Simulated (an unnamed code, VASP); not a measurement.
**Cross-check of GeSe between VASP and the unnamed code**

One calculation is typed for both programs; each brings its own data sets. How far apart do they land? The structure shown is the end of the unnamed-code relaxation below.

Method: plane waves, with VASP 6.6.1 beside it; PBE with D3(BJ), in the unnamed code.

## 1. Starting point

Symmetry: Pnma, No. 62, orthorhombic system. Conventional cell: a = 10.918 Å, b = 3.842 Å, c = 4.509 Å, α = 90.00°, β = 90.00°, γ = 90.00°. Nearest to Se lie 3 Ge at 2.59 Å. Nearest to Ge lie 3 Se at 2.59 Å. Farther neighbours and most contacts between anions are not listed.

## 2. The unnamed code: relaxation, PBE with D3(BJ)

The unnamed code runs on its PAW soft_1 files.

This run makes the geometry at which the two programs are then compared.

Input file input.yaml:

```yaml
crystal:
  lattice:
    - [10.917511135, 0.0, 0.0]
    - [0.0, 3.86033334, 0.0]
    - [0.0, 0.0, 4.50929964]
  atoms:
    - { symbol: Se, position: [0.8547563, 0.25, 0.4979752] }
    - { symbol: Se, position: [0.1452437, 0.75, 0.5020248] }
    - { symbol: Se, position: [0.6452437, 0.75, 0.9979752] }
    - { symbol: Se, position: [0.3547563, 0.25, 0.0020248] }
    - { symbol: Ge, position: [0.1236143, 0.25, 0.1132236] }
    - { symbol: Ge, position: [0.8763857, 0.75, 0.8867764] }
    - { symbol: Ge, position: [0.3763857, 0.75, 0.6132236] }
    - { symbol: Ge, position: [0.6236143, 0.25, 0.3867764] }
kpoints:
  mp_grid: { grid: [3, 7, 6] }
scf:
  occupations: { method: fermi_dirac, width: 0.02 }
hamiltonian:
  xc: pbe
  pseudopotentials: { kind: paw, paw: { folder: soft_1 } }
  dispersion: d3bj
basis:
  ecutwfc: 600
output:
  forces: true
  stress: true
  write_density: true
  write_potential: true
  elf: true
  volumetric_format: npy
relax:
  f_tol: 0.005
  max_steps: 70
  cell: { stress_tol: 0.02, p_target: 0, fix: [c, alpha, beta, gamma] }
```

On the command line:

```
dft run input.yaml --threads 4 --pin off --max-ram 10240MiB --backend cpu --events-out ev --progress --plain --runs-dir out
```

Numbers of over 12 decimals in the logs are rounded to 6 here.

The log of the run:

```text
Engine: dft, aarch64-unknown-linux-gnu
Pseudopotentials: kind: paw
Pseudopotential: Se, paw, valence charge 16, recommended cutoff 420 eV (normal), soft_1/Se.paw
Pseudopotential: Ge, paw, valence charge 14, recommended cutoff 420 eV (normal), soft_1/Ge.paw
Functional definition: PBE
  parameter kappa = 0.804
  parameter beta = 0.066725
  exchange = pbe_x(kappa = kappa, mu = beta*pi^2/3)
  correlation = pbe_c(beta = beta)
Crystal: 8 atoms, lattice volume = 190.045 Å³
Basis set: ecut = 600 eV, 6319 PW (Γ), exchange–correlation on 180×64×80 points (8 copies of the dense FFT grid, shifted against one another)
Bands: 72, of which v1, the nominal top of the filled ones, is band 60 counted from 1 (59 counted from 0)
Symmetry: 8 space group operations
Space group: Pnma (ITA 62), of the structure as read, at distance tolerance 5.7e-5 Å
k-points: 32 of 126
Non-local potential: Se, projectors of the file, l = 0: 2, l = 1: 2, l = 2: 3, l = 3: 1
Non-local potential: Ge, projectors of the file, l = 0: 2, l = 1: 2, l = 2: 3, l = 3: 1
PAW form: soft (Blöchl's): semilocal exchange-correlation on the pseudo side does not see the compensation charge
PAW one-centre angular grid: Se, 590 points (default); XC on 64 Gauss nodes
PAW one-centre angular grid: Ge, 590 points (default); XC on 64 Gauss nodes
Initial density: superposition of atomic densities (chi_scale 0.1, normalization cell, long waves kept (reshape's long-wave potential 0.02 eV rms))
Initial wavefunctions: pseudopotential atomic-orbital guess
Functional: x = pbe(κ = 0.804, μ = 0.219515), c = pbe(β = 0.066725)
SCF iter   1: F=—  HF=-39061.931611 eV  |F-HF|=—  |Δ(HF+E_count)|=         —  Δρ=3.61e-2  dr2=3.39e0  ethr=3.10e-3  ⟨swp⟩=6.2  Hψ=7497  notcnv=0  defer=1
preconditioner: auto → Resta (q_TF=auto, 2.527 Å⁻¹)  ε∞=4.7  [insulator: Δε(μ)=0.536 eV  Ē_g=8.908 eV  σ=0.020 eV  W_gap=1.00  n_scr=56 (ndim 8)  ℏωp=17.0 eV  f_vac=0.000  D(μ)=0.00/eV (n_scr^D=0)  ε∞_Penn≈4.7]
SCF iter   2: F=—  HF=-39061.217142 eV  |F-HF|=—  |Δ(HF+E_count)|=   7.14e-1  Δρ=1.87e-2  dr2=9.36e-1  ethr=2.82e-3  ⟨swp⟩=2.0  Hψ=2877  notcnv=0  defer=163
SCF iter   3: F=—  HF=-39060.984618 eV  |F-HF|=—  |Δ(HF+E_count)|=   2.33e-1  Δρ=3.55e-3  dr2=3.22e-2  ethr=7.80e-4  ⟨swp⟩=3.8  Hψ=3710  notcnv=0  defer=163
SCF iter   4: F=—  HF=-39060.962363 eV  |F-HF|=—  |Δ(HF+E_count)|=   2.23e-2  Δρ=1.63e-3  dr2=5.08e-3  ethr=2.69e-5  ⟨swp⟩=3.0  Hψ=3862  notcnv=0  defer=163
SCF iter   5: F=—  HF=-39060.964787 eV  |F-HF|=—  |Δ(HF+E_count)|=   2.42e-3  Δρ=3.23e-4  dr2=2.65e-4  ethr=4.23e-6  ⟨swp⟩=2.0  Hψ=3653  notcnv=0  defer=163
SCF iter   6: F=—  HF=-39060.964841 eV  |F-HF|=—  |Δ(HF+E_count)|=   5.48e-5  Δρ=1.47e-4  dr2=4.06e-5  ethr=2.21e-7  ⟨swp⟩=2.0  Hψ=4061  notcnv=0  defer=163
SCF iter   7: F=—  HF=-39060.964890 eV  |F-HF|=—  |Δ(HF+E_count)|=   4.84e-5  Δρ=4.66e-5  dr2=5.29e-6  ethr=3.39e-8  ⟨swp⟩=2.0  Hψ=4220  notcnv=0  defer=163
SCF iter   8: F=—  HF=-39060.964896 eV  |F-HF|=—  |Δ(HF+E_count)|=   6.54e-6  Δρ=1.06e-5  dr2=2.44e-7  ethr=4.41e-9  ⟨swp⟩=3.0  Hψ=4061  notcnv=0  defer=163
SCF iter   9: F=-39060.964897 eV  HF=-39060.964897 eV  |F-HF|=6.69e-9  |Δ(HF+E_count)|=   3.98e-7  Δρ=1.98e-6  dr2=7.86e-9  ethr=8.33e-11  ⟨swp⟩=8.1  Hψ=13018  notcnv=0
[...]
SCF 6 converged in 5 iterations: F = -39060.974182 eV  dr2 = 5.10e-12
relax step   6: F+E_penalty+E_count = -39060.97418186 eV  Δ(F+E_penalty+E_count) = +6.671e-6 eV  max|allowed force component| = 4.651e-4 eV/Å  Δτ_max = 0.0000 Å  P = -0.179 GPa  Ω = 189.157 Å³  fix = [c, alpha, beta, gamma]  reactions: c -0.532 GPa  stress off target by 1.75e-2 GPa on what of the cell is left free  SCF on the basis re-selected at this cell (its energy is not comparable with the rows above)  (5 SCF iters)
basis re-selected at this cell: Δ(F+E_penalty+E_count) = +6.671e-6 eV, ΔP = +0.000 GPa vs the last step (what re-selecting the basis moved, of the pressure what is left beyond the Pulay correction that the steps carried, after the strain that the cell walked since its last selection, with what the two solves' SCF thresholds leave and, on support functions, any second-order correction that the steps lacked; it is no m [...]
dispersion: the relaxed geometry stands within reach of a switch of an atom's C6, across which e_disp changes (each atom's share, over what another start of this relaxation can change, by strains that relax.cell.fix and crystal.periodic leave, which move a neighbour at the mean distance by 0.05 Å at the most, and each atom moved with its periodic images by 0.025 Å at the most, and none along a coordinate that relax.constraints holds: site 4 (Ge), some 0.03 eV, crossed with nearer neighbours; site 5 (Ge), some 0.03 eV, crossed with nearer neighbours; site 6 (Ge), some 0.03 eV, crossed with nearer neighbours; [rest of the remark cut]
SCF converged after 5 iterations
Free energy (F): -39060.974182 eV
Harris-Foulkes:  -39060.974182 eV  (|F-HF|=7.28e-12)
Internal energy: -39060.974182 eV  (E = F + TS)
E sigma→0 (E₀):  -39060.974182 eV
Fermi energy:    8.393648 eV
--- Per-component energies (eV) ---
  E_band       = -2149.564088
  E_kinetic    = 805.233011
  E_local      = -19027.239134  (includes V_loc(G=0)·N_el)
  E_nonlocal   = -565.576441
  E_hartree    = 9567.509623
  E_xc         = -627.810898
  E_vxc        = -621.504513  (∫ρ·V_xc dr)
  E_paw        = -16549.300453  (= ΣΔE_a)
  E_vpaw       = -1875.496246  (= ΣTr[D̂ρ^β])
  E_aug_tail   = -0.000006  (compensation charges beyond the density's cutoff)
  E_ewald      = -12660.932525
  E_disp       = -2.857360  (pairwise vdW)
  E_smearing   = -0.000000  (= −TS)
  E_closure    = -0.000000  (closes the sum)
  Σ components = -39060.974182   (vs F -39060.974182, Δ=0.00e0)
--- Forces (eV/Å), atoms counted from 1 ---
  atom   1  Se    -0.00035703     0.00000000     0.00005345
  atom   2  Se     0.00035703     0.00000000    -0.00005345
  atom   3  Se     0.00035703     0.00000000     0.00005345
  atom   4  Se    -0.00035703     0.00000000    -0.00005345
  atom   5  Ge    -0.00026200     0.00000000    -0.00046510
  atom   6  Ge     0.00026200     0.00000000     0.00046510
  atom   7  Ge     0.00026200     0.00000000    -0.00046510
  atom   8  Ge    -0.00026200     0.00000000     0.00046510
  max |Σ_I F_I| component: 1.08e-19 eV/Å
--- Stress (GPa, compression-positive) ---
        0.013912       0.000000       0.000000
        0.000000      -0.017512       0.000000
        0.000000       0.000000      -0.532031
  P = ⅓ Tr σ = -0.1785 GPa (-1.785 kbar)
--- Band table (eV; the first three rows and the last of 32) ---
  k-point 0: bands = [... 56 lower, 6.7074, 7.0418, 7.1013, 7.8666, 8.8167, 10.6256, 10.6627, 10.7014, ... 8 higher]
  k-point 1: bands = [... 56 lower, 6.6903, 6.6911, 7.4245, 7.7921, 8.8905, 10.0117, 10.5892, 10.6742, ... 8 higher]
  k-point 2: bands = [... 56 lower, 6.5479, 7.4248, 7.4418, 7.9842, 9.0956, 9.4244, 9.6513, 10.2288, ... 8 higher]
  k-point 31: bands = [... 56 lower, 6.2406, 6.2406, 6.7368, 6.7368, 10.4539, 10.4539, 11.0177, 11.0177, ... 8 higher]
--- Relaxed structure (5 steps of the walk, 5 accepted, 1 SCFs on fresh bases) ---
  F+E_penalty+E_count = -39060.97418186 eV   max|allowed force component| = 4.651e-4 eV/Å   (the final SCF, on the basis selected at the relaxed cell)
  cell:  # Å, volume = 189.1570 Å³
    - [10.917856, 0.0, 0.0]
    - [0.0, 3.842164, 0.0]
    - [0.0, 0.0, 4.50929964]
  atoms:
    - { symbol: Se, position: [0.854141, 0.25, 0.499306] }
    - { symbol: Se, position: [0.145859, 0.750000, 0.500694] }
    - { symbol: Se, position: [0.645859, 0.750000, 0.999306] }
    - { symbol: Se, position: [0.354141, 0.25, 0.000694318] }
    - { symbol: Ge, position: [0.122172, 0.25, 0.118572] }
    - { symbol: Ge, position: [0.877828, 0.750000, 0.881428] }
    - { symbol: Ge, position: [0.377828, 0.750000, 0.618572] }
    - { symbol: Ge, position: [0.622172, 0.25, 0.381428] }
```

Together with a second run for the bands (not shown), it took 1.7 min on 4 threads of Arm Neoverse V1, shared host.

In the SCF lines HF is the Harris–Foulkes energy and dr2 the Hartree energy of the density residual, in eV; the loop may stop once dr2 is under the threshold and the program's other checks hold. Hψ counts applications of the Hamiltonian.

## 3. VASP: single point, PBE with D3(BJ), pair 1

The same cell, functional, mesh and smearing now go to VASP, with its own data sets.

Lines of VASP's logs that name or quote its potential files are left out.

Input file INCAR:

```
SYSTEM = GeSe
PREC = Accurate
ENCUT = 500
EDIFF = 1E-06
NELM = 120
ISMEAR = -1
SIGMA = 0.02
LREAL = .FALSE.
ALGO = Normal
GGA = PE
IVDW = 12
NBANDS = 49
LORBIT = 11
LWAVE = .FALSE.
LCHARG = .FALSE.
ISIF = 2
LASPH = .TRUE.
GGA_COMPAT = .FALSE.
EFERMI = MIDGAP
KPAR = 2
```

Input file POSCAR:

```
GeSe
1.0
   10.9178562746      0.0000000000      0.0000000000
    0.0000000000      3.8421639240      0.0000000000
    0.0000000000      0.0000000000      4.5092996400
Se Ge
4 4
Direct
    0.8541408345      0.2500000000      0.4993056820
    0.1458591655      0.7500000000      0.5006943180
    0.6458591655      0.7500000000      0.9993056820
    0.3541408345      0.2500000000      0.0006943180
    0.1221719865      0.2500000000      0.1185721106
    0.8778280135      0.7500000000      0.8814278894
    0.3778280135      0.7500000000      0.6185721106
    0.6221719865      0.2500000000      0.3814278894
```

Input file KPOINTS:

```
Automatic mesh
0
Gamma
3 7 6
0 0 0
```

The projector-augmented-wave data sets are Se and Ge_d (PBE family, release 64).

On the command line:

```
mpirun -np 2 vasp_std
```

The log of the run:

```text
[banner, memory and clock lines left out]
running    2 mpi-ranks, on    1 nodes
 distrk:  each k-point on    1 cores,    2 groups
 distr:  one band on    1 cores,    1 groups

 POSCAR found type information on POSCAR SeGe
 POSCAR found :  2 types and       8 ions
 LDA part: xc-table for (Slater+PW92), standard interpolation
 POSCAR, INCAR and KPOINTS ok, starting setup
 FFT: planning ... GRIDC
 FFT: planning ... GRID_SOFT
 FFT: planning ... GRID
 WAVECAR not read
 entering main loop
       N       E                     dE             d eps       ncg     rms          rms(c)
DAV:   1     0.895571549724E+03    0.89557E+03   -0.35373E+04  3952   0.335E+03
DAV:   2     0.142788244312E+03   -0.75278E+03   -0.72152E+03  3136   0.938E+02
DAV:   3    -0.204890345149E+02   -0.16328E+03   -0.15585E+03  3570   0.224E+02
DAV:   4    -0.338072413885E+02   -0.13318E+02   -0.13107E+02  3812   0.704E+01
DAV:   5    -0.342125303606E+02   -0.40529E+00   -0.40408E+00  3584   0.129E+01    0.662E+00
DAV:   6    -0.338639401773E+02    0.34859E+00   -0.69973E-01  4372   0.457E+00    0.411E+00
DAV:   7    -0.338550490981E+02    0.88911E-02   -0.29579E-01  3991   0.198E+00    0.114E+00
DAV:   8    -0.338527406949E+02    0.23084E-02   -0.30529E-02  4234   0.134E+00    0.223E-01
DAV:   9    -0.338531731450E+02   -0.43245E-03   -0.43655E-03  3749   0.494E-01    0.816E-02
DAV:  10    -0.338532445779E+02   -0.71433E-04   -0.40416E-04  3646   0.100E-01    0.327E-02
DAV:  11    -0.338532769890E+02   -0.32411E-04   -0.59513E-05  4053   0.543E-02    0.126E-02
DAV:  12    -0.338532725819E+02    0.44071E-05   -0.13120E-05  3277   0.195E-02    0.336E-03
DAV:  13    -0.338532731412E+02   -0.55927E-06   -0.26660E-06  2731   0.965E-03
   1 F= -.36709938E+02 E0= -.36709938E+02  d E =-.464569E-10
```

From OUTCAR (step 3):

```text
ion  position               nearest neighbor table
   1  0.854  0.250  0.499-   8 2.59   6 2.59   6 2.59
   2  0.146  0.750  0.501-   7 2.59   5 2.59   5 2.59
   3  0.646  0.750  0.999-   6 2.59   8 2.59   8 2.59
   4  0.354  0.250  0.001-   5 2.59   7 2.59   7 2.59
   5  0.122  0.250  0.119-   4 2.59   2 2.59   2 2.59
   6  0.878  0.750  0.881-   3 2.59   1 2.59   1 2.59
   7  0.378  0.750  0.619-   2 2.59   4 2.59   4 2.59
   8  0.622  0.250  0.381-   1 2.59   3 2.59   3 2.59

  LATTYP: Found a simple orthorhombic cell.
 ALAT       =     3.8421639240
 B/A-ratio  =     1.1736354120
 C/A-ratio  =     2.8415904398

 Subroutine GETGRP returns: Found  8 space group operations
 (whereof  2 operations were pure point group operations)

The static configuration has the point symmetry S_2 .
 The point group associated with its full space group is D_2h.

 Found     32 irreducible k-points:

   k-points           NKPTS =     32   k-points in BZ     NKDIM =     32   number of bands    NBANDS=     49

   dimension x,y,z NGX =    80 NGY =   28 NGZ =   36
   dimension x,y,z NGXF=   160 NGYF=   56 NGZF=   72

   ENCUT  =  500.0 eV  36.75 Ry    6.06 a.u.  19.91  7.01  8.22*2*pi/ulx,y,z

   NELECT =      80.0000    total number of electrons

 k-points in reciprocal lattice and weights: Automatic mesh
   0.00000000  0.00000000  0.00000000       0.008
   0.33333333  0.00000000  0.00000000       0.016
   0.00000000  0.14285714  0.00000000       0.016
   0.33333333  0.14285714  0.00000000       0.032
   0.00000000  0.28571429  0.00000000       0.016
   0.33333333  0.28571429  0.00000000       0.032
   0.00000000  0.42857143  0.00000000       0.016
   0.33333333  0.42857143  0.00000000       0.032
   0.00000000  0.00000000  0.16666667       0.016
[...]
0.00000000  0.42857143  0.50000000       0.016
   0.33333333  0.42857143  0.50000000       0.032

 average (electrostatic) potential at core
       1 -54.1960       2 -54.1960       3 -54.1960       4 -54.1960       5 -75.1584
       6 -75.1584       7 -75.1584       8 -75.1584

 E-fermi :   4.4782

 k-point     1 :       0.0000    0.0000    0.0000
  band No.  band energies     occupation
    ...
     36       2.2191      2.00000
     37       2.7822      2.00000
     38       3.1243      2.00000
     39       3.1830      2.00000
     40       3.9492      2.00000
     41       4.8908      0.00000
     42       6.6916      0.00000
     43       6.7343      0.00000
     44       6.7688      0.00000
     45       7.0575      0.00000
    ...

 k-point     2 :       0.3333    0.0000    0.0000
  band No.  band energies     occupation
    ...
     36       2.3250      2.00000
     37       2.3374      2.00000
     38       2.6449      2.00000
     39       3.4239      2.00000
     40       3.8129      2.00000
     41       5.9151      0.00000
     42       6.4501      0.00000
     43       6.5472      0.00000
     44       6.7686      0.00000
     45       7.3383      0.00000
    ...

 k-point     3 :       0.0000    0.1429    0.0000
  band No.  band energies     occupation
    ...
     36       2.2634      2.00000
     37       2.4011      2.00000
     38       3.2364      2.00000
     39       3.3272      2.00000
     40       3.8069      2.00000
     41       5.0260      0.00000
     42       6.3604      0.00000
     43       6.7260      0.00000
     44       7.0826      0.00000
     45       7.3088      0.00000
    ...

 Edisp (eV)   -2.85666

  Total       0.04172     0.00131    -0.60819     0.00000     0.00000     0.00000
  in kB       0.35334     0.01113    -5.15139     0.00000     0.00000     0.00000
  external pressure =       -1.60 kB  Pullay stress =        0.00 kB

  energy-cutoff  :      500.00
  volume of cell :      189.16
      direct lattice vectors                 reciprocal lattice vectors
    10.917856275  0.000000000  0.000000000     0.091593072  0.000000000  0.000000000
     0.000000000  3.842163924  0.000000000     0.000000000  0.260269999  0.000000000
     0.000000000  0.000000000  4.509299640     0.000000000  0.000000000  0.221763928

 POSITION                                       TOTAL-FORCE (eV/Angst)
 -----------------------------------------------------------------------------------
      9.32539      0.96054      2.25152         0.007494      0.000000     -0.011449
      1.59247      2.88162      2.25778        -0.007494      0.000000      0.011449
      7.05140      2.88162      4.50617        -0.007494      0.000000     -0.011449
      3.86646      0.96054      0.00313         0.007494      0.000000      0.011449
      1.33386      0.96054      0.53468        -0.014629     -0.000000     -0.013229
      9.58400      2.88162      3.97462         0.014629      0.000000      0.013229
      4.12507      2.88162      2.78933         0.014629      0.000000     -0.013229
      6.79278      0.96054      1.71997        -0.014629      0.000000      0.013229
 -----------------------------------------------------------------------------------
    total drift:                               -0.000000     -0.000000      0.000000

  FREE ENERGIE OF THE ION-ELECTRON SYSTEM (eV)
  ---------------------------------------------------
  free  energy   TOTEN  =       -36.7099378274 eV

  energy  without entropy=      -36.7099378273  energy(sigma->0) =      -36.70993783

 total charge
# of ion       s       p       d       tot
------------------------------------------
    1        1.475   2.308   0.033   3.816
    2        1.475   2.308   0.033   3.816
    3        1.475   2.308   0.033   3.816
    4        1.475   2.308   0.033   3.816
    5        1.312   0.795  10.021  12.128
    6        1.312   0.795  10.021  12.128
    7        1.312   0.795  10.021  12.128
    8        1.312   0.795  10.021  12.128
--------------------------------------------------
tot         11.148  12.415  40.214  63.776

[... 3 further parts left out ...]
```

The run ends at a pressure of -0.16 GPa, with forces up to 0.020 eV/Å.

## 4. Side by side

Known differences besides the potentials themselves: the data sets hold 120 valence electrons in the unnamed code (on its PAW soft_1 files) and 80 in VASP; the cutoff is 600 eV in the unnamed code and 500 eV in VASP; the unnamed code's pressure holds a Pulay correction, VASP's none. Total energies have different zeros and are not compared.

Compared:

```tsv
quantity	unnamed code	VASP	difference
pressure (GPa)	-0.18	-0.16	-0.02
gap on the k mesh (eV)	0.833	0.825	+0.007
```

The largest component of a force difference here is 14 meV/Å. A gap on the mesh is an upper bound, since the band edges may lie between its points.

## 5. The unnamed code: relaxation, PBE with D3(BJ)

This run makes the geometry at which the two programs are then compared. The cell compared in this pair holds 187.47 Å³, against 189.16 Å³ for the pair before.

The structure compared here is the end of the unnamed-code relaxation.

Edit input.yaml of step 2 so:

```diff
@@ -2,5 +2,5 @@
   lattice:
-    - [10.917511135, 0.0, 0.0]
-    - [0.0, 3.86033334, 0.0]
-    - [0.0, 0.0, 4.50929964]
+    - [11.027234865, 0.0, 0.0]
+    - [0.0, 3.89913066, 0.0]
+    - [0.0, 0.0, 4.33246436]
   atoms:
```

On the command line:

```
dft run input.yaml --threads 4 --pin off --max-ram 10240MiB --backend cpu --events-out ev --progress --plain --runs-dir out
```

The log of the run:

```text
[...]
Crystal: 8 atoms, lattice volume = 186.281 Å³
Basis set: ecut = 600 eV, 6203 PW (Γ), exchange–correlation on 180×64×72 points (8 copies of the dense FFT grid, shifted against one another)
Bands: 72, of which v1, the nominal top of the filled ones, is band 60 counted from 1 (59 counted from 0)
Symmetry: 8 space group operations
[...]
k-points: 32 of 126
[...]
- [0.0, 0.0, 4.33246436]
  atoms:
    - { symbol: Se, position: [0.855662, 0.25, 0.496361] }
    - { symbol: Se, position: [0.144338, 0.75, 0.503639] }
    - { symbol: Se, position: [0.644338, 0.75, 0.996361] }
    - { symbol: Se, position: [0.355662, 0.25, 0.00363907] }
    - { symbol: Ge, position: [0.125231, 0.25, 0.108263] }
    - { symbol: Ge, position: [0.874769, 0.75, 0.891737] }
    - { symbol: Ge, position: [0.374769, 0.75, 0.608263] }
    - { symbol: Ge, position: [0.625231, 0.25, 0.391737] }
[key lines of the parts left out:]
SCF converged after 6 iterations
Free energy (F): -39060.973049 eV
Fermi energy:    8.476116 eV
P = ⅓ Tr σ = 0.2110 GPa (2.110 kbar)
```

Together with a second run for the bands (not shown), it took 2 min on 4 threads of Arm Neoverse V1, shared host.

(Continued in part 2 of 2.)

[Lines on the potential files, build, host, timing and source positions are cut from VASP's logs without a mark.]

[Logs are printed without paths, hosts, clocks, repeated set-up lines and the standing remarks that a program may print on its own settings, such as how far it seeks lower states.]

[Hosts, paths, dates, database ids (printed as entryN), source tags and the programs' standing remarks are cut or masked in the printed files.]

[VASP runs that did not converge can be left out without a line of their own.]
